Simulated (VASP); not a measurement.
# ZnFe (P4/mmm) in VASP: a series of runs, part 2 of 2

VASP 6.6.1. Earlier steps stand in the parts before.

## Step 3: Single point, r2SCAN, collinear spin, ferromagnetic start (volume scaled by 0.9)

Contents of POSCAR:

```
ZnFe
1.0
    2.4538898957      0.0000000000      0.0000000000
    0.0000000000      2.4538898957      0.0000000000
    0.0000000000      0.0000000000      3.7365900356
Zn Fe
1 1
Direct
    0.5000000000      0.5000000000      0.5000000000
    0.0000000000      0.0000000000      0.0000000000
```

Contents of INCAR.step1:

```
SYSTEM = ZnFe
PREC = Accurate
ENCUT = 520
ISMEAR = -1
SIGMA = 0.08
LREAL = .FALSE.
LASPH = .TRUE.
NELM = 150
ISPIN = 2
MAGMOM = 0 3
LMAXMIX = 4
NBANDS = 21
GGA = PE
ALGO = Normal
EDIFF = 1E-4
LWAVE = .TRUE.
LCHARG = .FALSE.
```

Contents of INCAR.step2:

```
SYSTEM = ZnFe
PREC = Accurate
ENCUT = 520
EDIFF = 1E-6
ISMEAR = -1
SIGMA = 0.08
LREAL = .FALSE.
LASPH = .TRUE.
NELM = 150
ALGO = Normal
ISIF = 2
LWAVE = .FALSE.
LCHARG = .FALSE.
ISPIN = 2
MAGMOM = 0 3
LORBIT = 11
LMAXMIX = 4
METAGGA = R2SCAN
LMIXTAU = .TRUE.
NBANDS = 21
ISTART = 1
```

Contents of KPOINTS:

```
regular mesh
0
G
  11 11 8
  0 0 0
```

Potentials or basis: VASP PAW PBE potentials, release 64 (Zn, Fe).

Started as:

```console
cat potpaw_PBE.64/Zn/POTCAR potpaw_PBE.64/Fe/POTCAR > POTCAR
cp INCAR.step1 INCAR
mpirun -np 1 vasp_std > vasp.out
cp INCAR.step2 INCAR
mpirun -np 1 vasp_std > vasp.out
```

OUTCAR:

```text
SYSTEM = ZnFe
   PREC = Accurate
   ENCUT = 520
   EDIFF = 1E-6
   ISMEAR = -1
   LREAL = .FALSE.
   LASPH = .TRUE.
   NELM = 150
   ISIF = 2
   ISPIN = 2
   LORBIT = 11
   METAGGA = R2SCAN
   ISTART = 1

 ion  position               nearest neighbor table
   1  0.500  0.500  0.500-   2 2.55   2 2.55   2 2.55   2 2.55   2 2.55   2 2.55   2 2.55   2 2.55

   2  0.000  0.000  0.000-   1 2.55   1 2.55   1 2.55   1 2.55   1 2.55   1 2.55   1 2.55   1 2.55

  LATTYP: Found a simple tetragonal cell.
 ALAT       =     2.4538898957
 C/A-ratio  =     1.5227211466

  Lattice vectors:

 A1 = (   2.4538898957,   0.0000000000,   0.0000000000)
 A2 = (   0.0000000000,   2.4538898957,   0.0000000000)
 A3 = (   0.0000000000,   0.0000000000,   3.7365900356)

Analysis of symmetry for initial positions (statically):
=====================================================================
 Subroutine PRICEL returns:
 Original cell was already a primitive cell.

 Routine SETGRP: Setting up the symmetry group for a
 simple tetragonal supercell.

 Subroutine GETGRP returns: Found 16 space group operations
 (whereof 16 operations were pure point group operations)
 out of a pool of 16 trial point group operations.

The static configuration has the point symmetry D_4h.

Analysis of symmetry for dynamics (positions and initial velocities):
=====================================================================
 Subroutine PRICEL returns:
 Original cell was already a primitive cell.

 Routine SETGRP: Setting up the symmetry group for a
 simple tetragonal supercell.

 Subroutine GETGRP returns: Found 16 space group operations
 (whereof 16 operations were pure point group operations)
 out of a pool of 16 trial point group operations.

The dynamic configuration has the point symmetry D_4h.

Analysis of structural, dynamic, and magnetic symmetry:
=====================================================================
 Subroutine PRICEL returns:
 Original cell was already a primitive cell.

 Routine SETGRP: Setting up the symmetry group for a
 simple tetragonal supercell.

 Subroutine GETGRP returns: Found 16 space group operations
 (whereof 16 operations were pure point group operations)
 out of a pool of 16 trial point group operations.

The overall configuration has the point symmetry D_4h.

 Subroutine INISYM returns: Found 16 space group operations
 (whereof 16 operations are pure point group operations),
 and found     1 'primitive' translations

----------------------------------------------------------------------------------------

                                     Primitive cell

  volume of cell :      22.5002

  direct lattice vectors                    reciprocal lattice vectors
     2.453889896  0.000000000  0.000000000     0.407516247  0.000000000  0.000000000
     0.000000000  2.453889896  0.000000000     0.000000000  0.407516247  0.000000000
     0.000000000  0.000000000  3.736590036     0.000000000  0.000000000  0.267623686

  length of vectors
     2.453889896  2.453889896  3.736590036     0.407516247  0.407516247  0.267623686

  position of ions in fractional coordinates (direct lattice)
     0.500000000  0.500000000  0.500000000
     0.000000000  0.000000000  0.000000000

  ion indices of the primitive-cell ions
   primitive index   ion index
                 1           1
                 2           2

----------------------------------------------------------------------------------------

 KPOINTS: regular mesh

Automatic generation of k-mesh.
[... 58 lines left out ...]
   ISTART =      1    job   : 0-new  1-cont  2-samecut
   ICHARG =      0    charge: 1-file 2-atom 10-const
   ISPIN  =      2    spin polarized calculation?
   LNONCOLLINEAR =      F non collinear calculations
   LSORBIT =      F    spin-orbit coupling
   LASPH  =      T    aspherical Exc in radial PAW
   ENCUT  =  520.0 eV  38.22 Ry    6.18 a.u.   4.56  4.56  6.95*2*pi/ulx,y,z
   NELM   =    150;   NELMIN=  2; NELMDL=  0     # of ELM steps
   EDIFF  = 0.1E-05   stopping-criterion for ELM
   LREAL  =      F    real-space projection
   EDIFFG = 0.1E-04   stopping-criterion for IOM
   NSW    =      0    number of steps for IOM
   IBRION =     -1    ionic relax: 0-MD 1-quasi-New 2-CG
   NFREE  =      0    steps in history (QN), initial steepest desc. (CG)
   ISIF   =      2    stress and relaxation
   ISYM   =      2    0-nonsym 1-usesym 2-fastsym
   POTIM  = 0.5000    time-step for ionic-motion
   TEBEG  =    0.0;   TEEND  =   0.0 temperature during run
   PSTRESS=    0.0 pullay stress
   NELECT =      20.0000    total number of electrons
   NUPDOWN=      -1.0000    fix difference up-down
   EMIN   =  10.00;   EMAX   =-10.00  energy-range for DOS
   EFERMI =   0.00;   METHOD = LEGACY
   ISMEAR =    -1;   SIGMA  =   0.08  broadening in eV -4-tet -1-fermi 0-gaus
   EFERMI_NEDOS =   21; number of points for ismear=-14 and -15
   IALGO  =     38    algorithm
   IMIX   =      4    mixing-type and parameters
     AMIX     =   0.40;   BMIX     =  1.00
     AMIX_MAG =   1.60;   BMIX_MAG =  1.00
  volume/ion in A,a.u.               =      11.25        75.92
  Fermi-wavevector in a.u.,A,eV,Ry     =   1.574066  2.974554 33.710938  2.477684
  Thomas-Fermi vector in A             =   2.675256
   LORBIT       =     11    0 simple, 1 ext, 2 COOP (PROOUT), +10 PAW based schemes
   METAGGA = R2SCAN    functional components
   LHFCALC =     F    Hartree Fock is set to
   AEXX    =    0.0000 exact exchange contribution
   IVDW    =     0    specifies the selected vdW correction
   LEPSILON=     F    determine dielectric tensor
   LRPA    =     F    only Hartree local field effects (RPA)
 spin polarized calculation
  energy-cutoff  :      520.00
  volume of cell :       22.50
 maximum number of plane-waves:       633
   NGX =  9   NGY =  9   NGZ = 13

 number of electron      19.9999999 magnetization       2.3730626

 Free energy of the ion-electron system (eV)
  ---------------------------------------------------
  ext. energy  EPLUGINS =         0.00000000
  ---------------------------------------------------
  free energy    TOTEN  =       -23.15254838 eV

  energy without entropy =      -23.13672724  energy(sigma->0) =      -23.14463781

 E-fermi :   5.5468     XC(G=0): -14.4289

 val. band max:        5.5354103574   @ k =   0.1818   0.1818   0.5000
 cond. band min:       5.5548169518   @ k =   0.4545   0.2727   0.2500
 fundamental gap:      0.0194065943
 Fermi energy:         5.5468177703

 spin component 1

 k-point     1 :       0.0000    0.0000    0.0000
  band No.  band energies     occupation
      1      -5.7511      1.00000
      2      -3.3536      1.00000
      3      -3.1581      1.00000
      4      -2.0177      1.00000
      5      -2.0177      1.00000
      6      -1.6829      1.00000
[... 565 lines left out ...]
     20      31.5248      0.00000
     21      33.7029      0.00000

 [... further k-points ...]

 spin component 2

 k-point     1 :       0.0000    0.0000    0.0000
  band No.  band energies     occupation
      1      -6.0437      1.00000
      2      -3.3901      1.00000
      3      -3.1879      1.00000
      4      -1.9342      1.00000
      5      -1.9342      1.00000
      6      -1.6434      1.00000
[... 565 lines left out ...]
     20      32.3958      0.00000
     21      34.0751      0.00000

 [... further k-points ...]
[... 5 lines left out ...]
  --------------------------------------------------------------------------------------
  -------------------------------------------------------------------------------------
  Total        2.8316251      2.8316251      2.6476727      0.0000000     -0.0000000      0.0000000
  in kB      201.6325979    201.6325979    188.5338291      0.0000000     -0.0000000      0.0000000
  external PRESSURE =     197.2663416 kB  Pullay stress =       0.0000000 kB

 VOLUME and BASIS-vectors are now :
 -----------------------------------------------------------------------------
  energy-cutoff  :      520.00
  volume of cell :       22.50
      direct lattice vectors                 reciprocal lattice vectors
     2.453889896  0.000000000  0.000000000     0.407516247  0.000000000  0.000000000
     0.000000000  2.453889896  0.000000000     0.000000000  0.407516247  0.000000000
     0.000000000  0.000000000  3.736590036     0.000000000  0.000000000  0.267623686

 POSITION                                       TOTAL-FORCE (eV/Angst)
 -----------------------------------------------------------------------------------
      1.22694      1.22694      1.86830         0.000000      0.000000      0.000000
      0.00000      0.00000      0.00000         0.000000      0.000000      0.000000
 -----------------------------------------------------------------------------------
    total drift:                                0.000000     -0.000000     -0.000000

  FREE ENERGIE OF THE ION-ELECTRON SYSTEM (eV)
  ---------------------------------------------------
  free  energy   TOTEN  =       -23.1525483783 eV

  energy  without entropy=      -23.1367272439  energy(sigma->0) =      -23.14463781

 total charge

# of ion       s       p       d       tot
------------------------------------------
    1        0.658   0.714   9.754  11.126
    2        0.461   0.560   6.280   7.301
--------------------------------------------------
tot          1.118   1.274  16.034  18.427

 magnetization (x)

# of ion       s       p       d       tot
------------------------------------------
    1       -0.025  -0.098   0.019  -0.104
    2        0.019  -0.014   2.524   2.529
--------------------------------------------------
tot         -0.006  -0.112   2.543   2.425
```

It took 2.2 min on 1 thread of Intel Xeon 6975P-C (Granite Rapids), shared host; peak memory 0.19 GiB.

Results:

- Free energy: -23.1525 eV
- Pressure: 19.7 GPa
- Net moment: 2.37 μB per cell
- Site moments: Zn -0.10; Fe +2.53 μB
- Valence electrons inside the program's atomic spheres: Zn 11.13; Fe 7.30

Stress tensor (GPa, compression positive):
```
20.16  0.00  0.00
 0.00 20.16  0.00
 0.00  0.00 18.85
```

Caveat: the PAW data sets were made with another functional, which shifts forces and pressure a little.

## Step 4: Single point, r2SCAN, collinear spin, ferromagnetic start (volume scaled by 0.95)

Contents of POSCAR:

```
ZnFe
1.0
    2.4985158238      0.0000000000      0.0000000000
    0.0000000000      2.4985158238      0.0000000000
    0.0000000000      0.0000000000      3.8045428800
Zn Fe
1 1
Direct
    0.5000000000      0.5000000000      0.5000000000
    0.0000000000      0.0000000000      0.0000000000
```

Contents of INCAR.step1:

```
SYSTEM = ZnFe
  PREC = Accurate
  ENCUT = 520
  ISMEAR = -1
  SIGMA = 0.08
  LREAL = .False.
  LASPH = .True.
  NELM = 150
  ISPIN = 2
  MAGMOM = 0 3
  LMAXMIX = 4
  NBANDS = 21
  GGA = PE
  ALGO = Normal
  EDIFF = 1E-4
  LWAVE = .True.
  LCHARG = .False.
```

Contents of INCAR.step2:

```
SYSTEM = ZnFe
  PREC = Accurate
  ENCUT = 520
  EDIFF = 1E-7
  ISMEAR = -1
  SIGMA = 0.08
  LREAL = .False.
  LASPH = .True.
  NELM = 150
  ALGO = Normal
  ISIF = 2
  LWAVE = .False.
  LCHARG = .False.
  ISPIN = 2
  MAGMOM = 0 3
  LORBIT = 11
  LMAXMIX = 4
  METAGGA = R2SCAN
  LMIXTAU = .True.
  NBANDS = 21
  ISTART = 1
```

Contents of KPOINTS:

```
regular mesh
0
Gamma
  11 11 8
  0 0 0
```

Started as:

```console
cat potpaw_PBE.64/Zn/POTCAR potpaw_PBE.64/Fe/POTCAR > POTCAR
cp INCAR.step1 INCAR
mpirun -np 1 vasp_std > vasp.out
cp INCAR.step2 INCAR
mpirun -np 1 vasp_std > vasp.out
```

Run time: 2.7 min. Hardware: 1 thread of Intel Xeon 6975P-C (Granite Rapids), shared host; peak memory 0.21 GiB.

It converged, with:

```
Free energy                                           : -23.2607 eV
Pressure                                              : 8.7 GPa
Net moment                                            : 2.43 μB per cell
Site moments                                          : Zn -0.11; Fe +2.61 μB
Valence electrons inside the program's atomic spheres : Zn 11.04; Fe 7.19
```

Stress tensor (GPa, compression positive):
```
8.73 0.00 0.00
0.00 8.73 0.00
0.00 0.00 8.62
```

Levels at points of the mesh, in eV from the Fermi level:
Spin up:
| k point | band 7 | band 8 | band 9 | band 10 | band 11 | band 12 | band 13 | band 14 | band 15 | band 16 |
| --- | --- | --- | --- | --- | --- | --- | --- | --- | --- | --- |
| (0.00, 0.00, 0.00) | -4.10 | -4.04 | -2.22 | -2.22 | -1.91 | -0.52 | 5.40 | 13.70 | 13.70 | 17.83 |
| (0.00, 0.00, 0.50) | -7.14 | -4.13 | -3.28 | -2.44 | -2.44 | -1.92 | 15.39 | 16.43 | 16.59 | 16.59 |
Spin down:
| k point | band 5 | band 6 | band 7 | band 8 | band 9 | band 10 | band 11 | band 12 | band 13 | band 14 |
| --- | --- | --- | --- | --- | --- | --- | --- | --- | --- | --- |
| (0.00, 0.00, 0.00) | -7.37 | -7.11 | -2.15 | -2.07 | -0.73 | 1.61 | 1.61 | 2.89 | 6.68 | 13.96 |
| (0.00, 0.00, 0.50) | -7.34 | -7.34 | -7.11 | -2.23 | -0.51 | 1.33 | 1.33 | 2.89 | 15.36 | 16.79 |

Caveat: the PAW data sets were made with another functional, which shifts forces and pressure a little.

## Step 5: Overview

```tsv
cell	gap on the mesh (eV)	pressure (GPa)	moment (μB)
a = 2.408, b = 2.408, c = 3.666 Å, 2 atoms	none	34.6	2.31
a = 2.454, b = 2.454, c = 3.737 Å, 2 atoms	none	19.7	2.37
a = 2.499, b = 2.499, c = 3.805 Å, 2 atoms	none	8.7	2.43
```

Alike in all rows: task single point; level r2SCAN; potentials or basis VASP PAW PBE potentials, release 64 (Zn, Fe); spin collinear, ferromagnetic start; k mesh 11 × 11 × 8; cutoff (eV) 520; smearing fermi-dirac 0.08 eV.

Caveats: the PAW data sets were made with another functional, which shifts forces and pressure a little.

Total energies depend on the potentials used, so only differences within one code and one set of settings carry meaning.
